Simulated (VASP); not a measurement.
# Ti3In (Fm-3m) in VASP: notebook

Ti3In is run at these levels: r2SCAN; tasks: single point, relaxation of cell and atoms.

Program: VASP 6.6.1. These are calculated values, not measurements. Logs are shortened: lines on timing, memory, paths and dates and some standing lists are left out, and cuts for length are marked.

### 1 The cell of the first run

The structure is cubic, space group Fm-3m (No. 225). Conventional cell: a = 6.596 Å, b = 6.596 Å, c = 6.596 Å, α = 90.00°, β = 90.00°, γ = 90.00°. Ti (site symmetry -43m) has 4 In at 2.86 Å and 10 Ti at 2.86 to 3.30 Å within 3.8 Å. Ti (site symmetry m-3m) has 8 Ti at 2.86 Å and 6 In at 3.30 Å within 3.8 Å. In (site symmetry m-3m) has 14 Ti at 2.86 to 3.30 Å within 3.8 Å.

### 2 Single point, r2SCAN

File POSCAR:

```
Ti3In
1.0
    0.0000000000      3.2981580793      3.2981580793
    3.2981580793      0.0000000000      3.2981580793
    3.2981580793      3.2981580793      0.0000000000
Ti In
3 1
Direct
    0.7500000000      0.7500000000      0.7500000000
    0.0000000000      0.0000000000      0.0000000000
    0.2500000000      0.2500000000      0.2500000000
    0.5000000000      0.5000000000      0.5000000000
```

File INCAR.step1:

```
SYSTEM = Ti3In
PREC = Accurate ; ENCUT = 520
ISMEAR = -1 ; SIGMA = 0.05
LREAL = .FALSE. ; LASPH = .TRUE.
NELM = 100 ; NBANDS = 32
GGA = PE ; ALGO = Normal
EDIFF = 1E-4 ; LWAVE = .TRUE.
LCHARG = .FALSE.
```

File INCAR.step2:

```
SYSTEM = Ti3In
PREC = Accurate ; ENCUT = 520
EDIFF = 1E-6 ; ISMEAR = -1
SIGMA = 0.05 ; LREAL = .FALSE.
LASPH = .TRUE. ; NELM = 100
ALGO = Normal ; ISIF = 2
LWAVE = .FALSE. ; LCHARG = .FALSE.
METAGGA = R2SCAN ; LMIXTAU = .TRUE.
NBANDS = 32 ; ISTART = 1
```

File KPOINTS:

```
Automatic mesh
0
G
  7 7 7
  0 0 0
```

Potentials or basis: VASP PAW PBE potentials, release 64 (Ti_sv, In_d).

Run with:

```console
$ cat potpaw_PBE.64/Ti_sv/POTCAR potpaw_PBE.64/In_d/POTCAR > POTCAR
$ cp INCAR.step1 INCAR
$ mpirun -np 1 vasp_std > vasp.out
$ cp INCAR.step2 INCAR
$ mpirun -np 1 vasp_std > vasp.out
```

OUTCAR:

```text
SYSTEM = Ti3In
   PREC = Accurate
   ENCUT = 520
   EDIFF = 1E-6
   ISMEAR = -1
   LREAL = .FALSE.
   LASPH = .TRUE.
   NELM = 100
   ISIF = 2
   METAGGA = R2SCAN
   ISTART = 1

 ion  position               nearest neighbor table
   1  0.750  0.750  0.750-   4 2.86   4 2.86   4 2.86   2 2.86   4 2.86   2 2.86   2 2.86   2 2.86

   2  0.000  0.000  0.000-   1 2.86   1 2.86   1 2.86   1 2.86   3 2.86   3 2.86   3 2.86   3 2.86
                             4 3.30   4 3.30   4 3.30   4 3.30   4 3.30   4 3.30
   3  0.250  0.250  0.250-   2 2.86   2 2.86   2 2.86   2 2.86   4 2.86   4 2.86   4 2.86   4 2.86

   4  0.500  0.500  0.500-   3 2.86   3 2.86   3 2.86   1 2.86   3 2.86   1 2.86   1 2.86   1 2.86
                             2 3.30   2 3.30   2 3.30   2 3.30   2 3.30   2 3.30

  LATTYP: Found a face centered cubic cell.
 ALAT       =     6.5963161586

  Lattice vectors:

 A1 = (   0.0000000000,   3.2981580793,   3.2981580793)
 A2 = (   3.2981580793,   0.0000000000,   3.2981580793)
 A3 = (   3.2981580793,   3.2981580793,   0.0000000000)

Analysis of symmetry for initial positions (statically):
=====================================================================
 Subroutine PRICEL returns:
 Original cell was already a primitive cell.

 Routine SETGRP: Setting up the symmetry group for a
 face centered cubic supercell.

 Subroutine GETGRP returns: Found 48 space group operations
 (whereof 48 operations were pure point group operations)
 out of a pool of 48 trial point group operations.

The static configuration has the point symmetry O_h .

Analysis of symmetry for dynamics (positions and initial velocities):
=====================================================================
 Subroutine PRICEL returns:
 Original cell was already a primitive cell.

 Routine SETGRP: Setting up the symmetry group for a
 face centered cubic supercell.

 Subroutine GETGRP returns: Found 48 space group operations
 (whereof 48 operations were pure point group operations)
 out of a pool of 48 trial point group operations.

The dynamic configuration has the point symmetry O_h .

 Subroutine INISYM returns: Found 48 space group operations
 (whereof 48 operations are pure point group operations),
 and found     1 'primitive' translations

----------------------------------------------------------------------------------------

                                     Primitive cell

  volume of cell :      71.7537

  direct lattice vectors                    reciprocal lattice vectors
     0.000000000  3.298158079  3.298158079    -0.151599768  0.151599768  0.151599768
     3.298158079  0.000000000  3.298158079     0.151599768 -0.151599768  0.151599768
     3.298158079  3.298158079  0.000000000     0.151599768  0.151599768 -0.151599768

  length of vectors
     4.664299887  4.664299887  4.664299887     0.262578501  0.262578501  0.262578501

  position of ions in fractional coordinates (direct lattice)
     0.750000000  0.750000000  0.750000000
     0.000000000  0.000000000  0.000000000
     0.250000000  0.250000000  0.250000000
     0.500000000  0.500000000  0.500000000

  ion indices of the primitive-cell ions
   primitive index   ion index
                 1           1
                 2           2
                 3           3
                 4           4

----------------------------------------------------------------------------------------

 KPOINTS: Automatic mesh

Automatic generation of k-mesh.
 Grid dimensions read from file:
 generate k-points for:    7    7    7

 Generating k-lattice:

  Cartesian coordinates                     Fractional coordinates (reciprocal lattice)
    -0.021657110  0.021657110  0.021657110     0.142857143  0.000000000  0.000000000
     0.021657110 -0.021657110  0.021657110     0.000000000  0.142857143  0.000000000
     0.021657110  0.021657110 -0.021657110     0.000000000  0.000000000  0.142857143

  Length of vectors
     0.037511214  0.037511214  0.037511214

  Shift w.r.t. Gamma in fractional coordinates (k-lattice)
     0.000000000  0.000000000  0.000000000

 Subroutine IBZKPT returns following result:
 ===========================================

 Found     20 irreducible k-points:

 Following reciprocal coordinates:
            Coordinates               Weight
  0.000000  0.000000  0.000000      1.000000
  0.142857  0.000000  0.000000      8.000000
  0.285714  0.000000  0.000000      8.000000
  0.428571  0.000000  0.000000      8.000000
  0.142857  0.142857  0.000000      6.000000
  0.285714  0.142857  0.000000     24.000000
[... 12 lines left out ...]
 -0.428571  0.428571  0.142857     24.000000
 -0.285714  0.428571  0.142857     24.000000
   k-points           NKPTS =     20   k-points in BZ     NKDIM =     20   number of bands    NBANDS=     32
   number of dos      NEDOS =    301   number of ions     NIONS =      4
   total plane-waves  NPLWV =  46656
   dimension x,y,z NGX =    36 NGY =   36 NGZ =   36
   dimension x,y,z NGXF=    72 NGYF=   72 NGZF=   72
   ions per type =               3   1
   NGX,Y,Z   is equivalent  to a cutoff of  12.83, 12.83, 12.83 a.u.
   NGXF,Y,Z  is equivalent  to a cutoff of  25.66, 25.66, 25.66 a.u.
 SYSTEM =  Ti3In
   PREC   = accura    normal or accurate (medium, high low for compatibility)
   ISTART =      1    job   : 0-new  1-cont  2-samecut
   ICHARG =      0    charge: 1-file 2-atom 10-const
   ISPIN  =      1    spin polarized calculation?
   LNONCOLLINEAR =      F non collinear calculations
   LSORBIT =      F    spin-orbit coupling
   LASPH  =      T    aspherical Exc in radial PAW
   ENCUT  =  520.0 eV  38.22 Ry    6.18 a.u.   8.67  8.67  8.67*2*pi/ulx,y,z
   NELM   =    100;   NELMIN=  2; NELMDL=  0     # of ELM steps
   EDIFF  = 0.1E-05   stopping-criterion for ELM
   LREAL  =      F    real-space projection
   EDIFFG = 0.1E-04   stopping-criterion for IOM
   NSW    =      0    number of steps for IOM
   IBRION =     -1    ionic relax: 0-MD 1-quasi-New 2-CG
   NFREE  =      0    steps in history (QN), initial steepest desc. (CG)
   ISIF   =      2    stress and relaxation
   ISYM   =      2    0-nonsym 1-usesym 2-fastsym
   POTIM  = 0.5000    time-step for ionic-motion
   TEBEG  =    0.0;   TEEND  =   0.0 temperature during run
   PSTRESS=    0.0 pullay stress
   NELECT =      49.0000    total number of electrons
   NUPDOWN=      -1.0000    fix difference up-down
   EMIN   =  10.00;   EMAX   =-10.00  energy-range for DOS
   EFERMI =   0.00;   METHOD = LEGACY
   ISMEAR =    -1;   SIGMA  =   0.05  broadening in eV -4-tet -1-fermi 0-gaus
   EFERMI_NEDOS =   21; number of points for ismear=-14 and -15
   IALGO  =     38    algorithm
   IMIX   =      4    mixing-type and parameters
     AMIX     =   0.40;   BMIX     =  1.00
     AMIX_MAG =   1.60;   BMIX_MAG =  1.00
  volume/ion in A,a.u.               =      17.94       121.05
  Fermi-wavevector in a.u.,A,eV,Ry     =   1.441646  2.724317 28.277588  2.078344
  Thomas-Fermi vector in A             =   2.560255
   LORBIT       =      0    0 simple, 1 ext, 2 COOP (PROOUT), +10 PAW based schemes
   METAGGA = R2SCAN    functional components
   LHFCALC =     F    Hartree Fock is set to
   AEXX    =    0.0000 exact exchange contribution
   IVDW    =     0    specifies the selected vdW correction
   LEPSILON=     F    determine dielectric tensor
   LRPA    =     F    only Hartree local field effects (RPA)
 non-spin polarized calculation
  energy-cutoff  :      520.00
  volume of cell :       71.75
 maximum number of plane-waves:      1948
   NGX = 17   NGY = 17   NGZ = 17

 number of electron      48.9999992 magnetization

 Free energy of the ion-electron system (eV)
  ---------------------------------------------------
  ext. energy  EPLUGINS =         0.00000000
  ---------------------------------------------------
  free energy    TOTEN  =       -61.66499500 eV

  energy without entropy =      -61.60417393  energy(sigma->0) =      -61.63458447

 E-fermi :   8.8686     XC(G=0): -12.5124

 val. band max:        8.8611070531   @ k =   0.0000   0.0000   0.0000
 cond. band min:       8.8741036126   @ k =   0.1429   0.1429   0.0000
 fundamental gap:      0.0129965596
 Fermi energy:         8.8686092105

 k-point     1 :       0.0000    0.0000    0.0000
  band No.  band energies     occupation
      1     -50.2580      2.00000
      2     -50.2150      2.00000
      3     -49.8774      2.00000
      4     -25.5046      2.00000
      5     -25.5046      2.00000
      6     -25.5046      2.00000
[... 24 lines left out ...]
     31      11.7857      0.00000
     32      11.8232      0.00000

 k-point     2 :       0.1429    0.0000    0.0000
  band No.  band energies     occupation
      1     -50.2547      2.00000
      2     -50.2164      2.00000
      3     -49.8794      2.00000
      4     -25.5318      2.00000
      5     -25.5160      2.00000
      6     -25.5159      2.00000
[... 24 lines left out ...]
     31      11.7666      0.00000
     32      11.8459      0.00000

 k-point     3 :       0.2857    0.0000    0.0000
  band No.  band energies     occupation
      1     -50.2461      2.00000
      2     -50.2204      2.00000
      3     -49.8840      2.00000
      4     -25.5413      2.00000
      5     -25.5329      2.00000
      6     -25.5328      2.00000
[... 24 lines left out ...]
     31      11.6654      0.00000
     32      11.7924      0.00000

 k-point     4 :       0.4286    0.0000    0.0000
  band No.  band energies     occupation
      1     -50.2362      2.00000
      2     -50.2266      2.00000
      3     -49.8878      2.00000
      4     -25.5433      2.00000
      5     -25.5433      2.00000
      6     -25.5251      2.00000
[... 514 lines left out ...]
     31      11.5238      0.00000
     32      11.6871      0.00000

 k-point    19 :      -0.4286    0.4286    0.1429
  band No.  band energies     occupation
      1     -50.2332      2.00000
      2     -50.2257      2.00000
      3     -49.8917      2.00000
      4     -25.6187      2.00000
      5     -25.5815      2.00000
      6     -25.5247      2.00000
[... 24 lines left out ...]
     31      11.4577      0.00000
     32      11.5857      0.00000

 k-point    20 :      -0.2857    0.4286    0.1429
  band No.  band energies     occupation
      1     -50.2297      2.00000
      2     -50.2288      2.00000
      3     -49.8920      2.00000
      4     -25.6194      2.00000
      5     -25.5533      2.00000
      6     -25.5133      2.00000
[... 24 lines left out ...]
     31      11.3295      0.00000
     32      11.6416      0.00000

------------------------ aborting loop because EDIFF is reached ----------------------------------------

  FORCE on cell =-STRESS in cart. coord.  units (eV):
  Direction    XX          YY          ZZ          XY          YZ          ZX
  --------------------------------------------------------------------------------------
  -------------------------------------------------------------------------------------
  Total        0.1842209      0.1842209      0.1842209      0.0000000      0.0000000     -0.0000000
  in kB        4.1134393      4.1134393      4.1134393      0.0000000      0.0000000     -0.0000000
  external PRESSURE =       4.1134393 kB  Pullay stress =       0.0000000 kB

 VOLUME and BASIS-vectors are now :
 -----------------------------------------------------------------------------
  energy-cutoff  :      520.00
  volume of cell :       71.75
      direct lattice vectors                 reciprocal lattice vectors
     0.000000000  3.298158079  3.298158079    -0.151599768  0.151599768  0.151599768
     3.298158079  0.000000000  3.298158079     0.151599768 -0.151599768  0.151599768
     3.298158079  3.298158079  0.000000000     0.151599768  0.151599768 -0.151599768

 POSITION                                       TOTAL-FORCE (eV/Angst)
 -----------------------------------------------------------------------------------
      4.94724      4.94724      4.94724         0.000000      0.000000      0.000000
      0.00000      0.00000      0.00000        -0.000000      0.000000     -0.000000
      1.64908      1.64908      1.64908        -0.000000     -0.000000     -0.000000
      3.29816      3.29816      3.29816        -0.000000      0.000000     -0.000000
 -----------------------------------------------------------------------------------
    total drift:                                0.000000      0.000000      0.000000

  FREE ENERGIE OF THE ION-ELECTRON SYSTEM (eV)
  ---------------------------------------------------
  free  energy   TOTEN  =       -61.6649949975 eV

  energy  without entropy=      -61.6041739347  energy(sigma->0) =      -61.63458447
```

Wall time 5.8 min (1 thread of Intel Xeon 8259CL, shared host); peak memory 0.23 GiB.

What came out:

- Free energy: -61.6650 eV
- Pressure: 0.4 GPa
- Band gap on the k mesh: zero (an odd number of electrons rules out a gap without spin polarisation)

Caveat: the PAW data sets were made with another functional, which shifts forces and pressure a little; spin-orbit coupling is left out, which moves the levels of the heavy elements.

(Part 1 of 2 ends here.)
